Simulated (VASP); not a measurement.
# CaFe2P2 (I4/mmm) in VASP: further runs, part 2 of 2

VASP 6.6.1. Earlier steps stand in the parts before.

## (4) Single point, PBEsol (14.24 Å³/atom)

This run uses another cell than the first one, of 14.24 Å³/atom.

File INCAR:

```
PREC = Accurate
ENCUT = 520
EDIFF = 1E-6
ISMEAR = 0
SIGMA = 0.1
LREAL = False
LASPH = True
NELM = 100
ALGO = Normal
ISIF = 2
LWAVE = False
LCHARG = False
GGA = PS
NBANDS = 26
```

File KPOINTS:

```
regular mesh
0
Gamma
  14 14 14
```

File POSCAR:

```
CaFe2P2
1.0
   -1.9008417477      1.9008417477      4.9258603582
    1.9008417477     -1.9008417477      4.9258603582
    1.9008417477      1.9008417477     -4.9258603582
Ca Fe P
1 2 2
Direct
    0.0000000000      0.0000000000      0.0000000000
    0.7500000000      0.2500000000      0.5000000000
    0.2500000000      0.7500000000      0.5000000000
    0.3592399333      0.3592399333      0.0000000000
    0.6407600667      0.6407600667      0.0000000000
```

Potentials or basis: VASP PAW PBE potentials, release 64 (Ca_sv, Fe, P).

Launch:

```bash
cat potpaw_PBE.64/Ca_sv/POTCAR potpaw_PBE.64/Fe/POTCAR potpaw_PBE.64/P/POTCAR > POTCAR
mpirun -np 1 vasp_std > vasp.out
```

OUTCAR:

```text
PREC = Accurate
   ENCUT = 520
   EDIFF = 1E-6
   ISMEAR = 0
   LREAL = False
   LASPH = True
   NELM = 100
   ISIF = 2
   GGA = PS

 ion  position               nearest neighbor table
   1  0.000  0.000  0.000-   5 3.02   5 3.02   5 3.02   4 3.02   5 3.02   4 3.02   4 3.02   4 3.02
                             2 3.11   3 3.11   2 3.11   3 3.11   2 3.11   2 3.11   3 3.11   3 3.11
   2  0.750  0.250  0.500-   4 2.18   5 2.18   4 2.18   5 2.18   3 2.69   3 2.69   3 2.69   3 2.69
                             1 3.11   1 3.11   1 3.11   1 3.11
   3  0.250  0.750  0.500-   4 2.18   5 2.18   4 2.18   5 2.18   2 2.69   2 2.69   2 2.69   2 2.69
                             1 3.11   1 3.11   1 3.11   1 3.11
   4  0.359  0.359  0.000-   2 2.18   3 2.18   3 2.18   2 2.18   5 2.77   1 3.02   1 3.02   1 3.02
                             1 3.02
   5  0.641  0.641  0.000-   3 2.18   2 2.18   2 2.18   3 2.18   4 2.77   1 3.02   1 3.02   1 3.02
                             1 3.02

  LATTYP: Found a body centered tetragonal cell.
 ALAT       =     3.8016834954
 C/A-ratio  =     2.5914100236

  Lattice vectors:

 A1 = (  -1.9008417477,   1.9008417477,   4.9258603582)
 A2 = (   1.9008417477,  -1.9008417477,   4.9258603582)
 A3 = (   1.9008417477,   1.9008417477,  -4.9258603582)

Analysis of symmetry for initial positions (statically):
[... 180 lines left out ...]
 E-fermi :   7.1786     XC(G=0): -11.6937

 val. band max:        7.1754274821   @ k =  -0.4286   0.2143   0.0000
 cond. band min:       7.1897831020   @ k =  -0.4286   0.4286   0.1429
 fundamental gap:      0.0143556200
 Fermi energy:         7.1785919879

 k-point     1 :       0.0000    0.0000    0.0000
  band No.  band energies     occupation
      1     -32.9767      2.00000
      2     -14.1227      2.00000
      3     -14.1227      2.00000
      4     -14.1220      2.00000
      5      -6.0064      2.00000
      6      -3.0356      2.00000
[... 685 lines left out ...]
     25      11.9292      0.00000
     26      12.0556      0.00000

 [... further k-points ...]
[... 5 lines left out ...]
  --------------------------------------------------------------------------------------
  -------------------------------------------------------------------------------------
  Total       -0.7929828     -0.7929828     -0.9176141      0.0000000     -0.0000000     -0.0000000
  in kB      -17.8459779    -17.8459779    -20.6507898      0.0000000     -0.0000000     -0.0000000
  external PRESSURE =     -18.7809152 kB  Pullay stress =       0.0000000 kB

 VOLUME and BASIS-vectors are now :
 -----------------------------------------------------------------------------
  energy-cutoff  :      520.00
  volume of cell :       71.19
      direct lattice vectors                 reciprocal lattice vectors
    -1.900841748  1.900841748  4.925860358     0.000000000  0.263041361  0.101505111
     1.900841748 -1.900841748  4.925860358     0.263041361  0.000000000  0.101505111
     1.900841748  1.900841748 -4.925860358     0.263041361  0.263041361  0.000000000

 POSITION                                       TOTAL-FORCE (eV/Angst)
 -----------------------------------------------------------------------------------
      0.00000      0.00000      0.00000        -0.000000     -0.000000      0.000000
     -0.00000      1.90084      2.46293        -0.000000     -0.000000     -0.000000
      1.90084     -0.00000      2.46293        -0.000000     -0.000000     -0.000000
      0.00000      0.00000      3.53913        -0.000000     -0.000000      0.054011
      0.00000      0.00000      6.31259         0.000000      0.000000     -0.054011
 -----------------------------------------------------------------------------------
    total drift:                               -0.000000     -0.000000      0.000000

  FREE ENERGIE OF THE ION-ELECTRON SYSTEM (eV)
  ---------------------------------------------------
  free  energy   TOTEN  =       -36.2712193944 eV

  energy  without entropy=      -36.2619681627  energy(sigma->0) =      -36.26659378
```

OSZICAR:

```text
N       E                     dE             d eps       ncg     rms          rms(c)
DAV:   1     0.290007970518E+03    0.29001E+03   -0.16185E+04 12688   0.149E+03
DAV:   2    -0.183085092907E+02   -0.30832E+03   -0.29695E+03 12690   0.365E+02
DAV:   3    -0.390986990966E+02   -0.20790E+02   -0.20051E+02 16352   0.105E+02
DAV:   4    -0.404079872559E+02   -0.13093E+01   -0.12987E+01 22782   0.239E+01
DAV:   5    -0.404456527209E+02   -0.37665E-01   -0.37608E-01 18560   0.312E+00    0.248E+01
DAV:   6    -0.489706531717E+02   -0.85250E+01   -0.10493E+02 19442   0.123E+02    0.339E+01
DAV:   7    -0.360211500181E+02    0.12950E+02   -0.57825E+01 18048   0.102E+02    0.691E+00
DAV:   8    -0.363817078781E+02   -0.36056E+00   -0.53000E+00 16510   0.111E+01    0.320E+00
DAV:   9    -0.362770992303E+02    0.10461E+00   -0.48930E-01 22142   0.655E+00    0.107E+00
DAV:  10    -0.362723301092E+02    0.47691E-02   -0.31709E-02 19948   0.106E+00    0.559E-01
DAV:  11    -0.362714510485E+02    0.87906E-03   -0.47795E-03 23180   0.583E-01    0.230E-01
DAV:  12    -0.362712297127E+02    0.22134E-03   -0.63261E-04 19534   0.233E-01    0.856E-02
DAV:  13    -0.362712203238E+02    0.93890E-05   -0.58785E-05 17264   0.393E-02    0.528E-02
DAV:  14    -0.362712193944E+02    0.92940E-06   -0.74111E-06 20294   0.231E-02
   1 F= -.36271219E+02 E0= -.36266594E+02  d E =-.925123E-02
```

stdout:

```text
POSCAR found type information on POSCAR CaFeP
 POSCAR found :  3 types and       5 ions
 scaLAPACK will be used
 -----------------------------------------------------------------------------
|                                                                             |
|                                                                             |
|     You enforced a specific xc type in the INCAR file but a different       |
|     I HOPE YOU KNOW WHAT YOU ARE DOING!                                     |
|                                                                             |
 -----------------------------------------------------------------------------

 LDA part: xc-table for (Slater+PW92), standard interpolation
 POSCAR, INCAR and KPOINTS ok, starting setup
 FFT: planning ... GRIDC
 FFT: planning ... GRID_SOFT
 FFT: planning ... GRID
 WAVECAR not read
 entering main loop
```

Run time: 6.6 min. Hardware: 1 thread of AMD EPYC 9R45 (Zen 5), shared host; peak memory 0.57 GiB.

Results:

- Free energy: -36.2712 eV
- Pressure: -1.9 GPa
- Largest force: 0.054 eV/Å
- Band gap on the k mesh: zero (bands 18 and 19 overlap by 1.46 eV)

Forces on the atoms (eV/Å):
```
Ca   0.000  0.000  0.000
Fe   0.000  0.000  0.000
Fe   0.000  0.000  0.000
P    0.000  0.000  0.054
P    0.000  0.000 -0.054
```

Stress tensor (GPa, compression positive):
```
-1.78  0.00  0.00
 0.00 -1.78  0.00
 0.00  0.00 -2.07
```

Levels at points of the mesh, in eV from the Fermi level:
```
           k point  band 16  band 17  band 18  band 19  band 20  band 21
(0.00, 0.00, 0.00)    -0.44    -0.24    -0.24     0.53     0.79     2.39
(0.50, 0.00, 0.00)    -1.54    -0.95    -0.60     0.91     1.68     1.74
(0.50, 0.50, 0.00)    -1.02    -0.84    -0.62    -0.60     0.53     0.77
(0.50, 0.50, 0.50)    -0.04    -0.04     0.27     0.53     1.70     2.04
```

Caveat: the PAW data sets were made with another functional, which shifts forces and pressure a little; the run has no spin polarisation. Spin polarisation is off, so any magnetic state and its effect on volume and gap are missing.
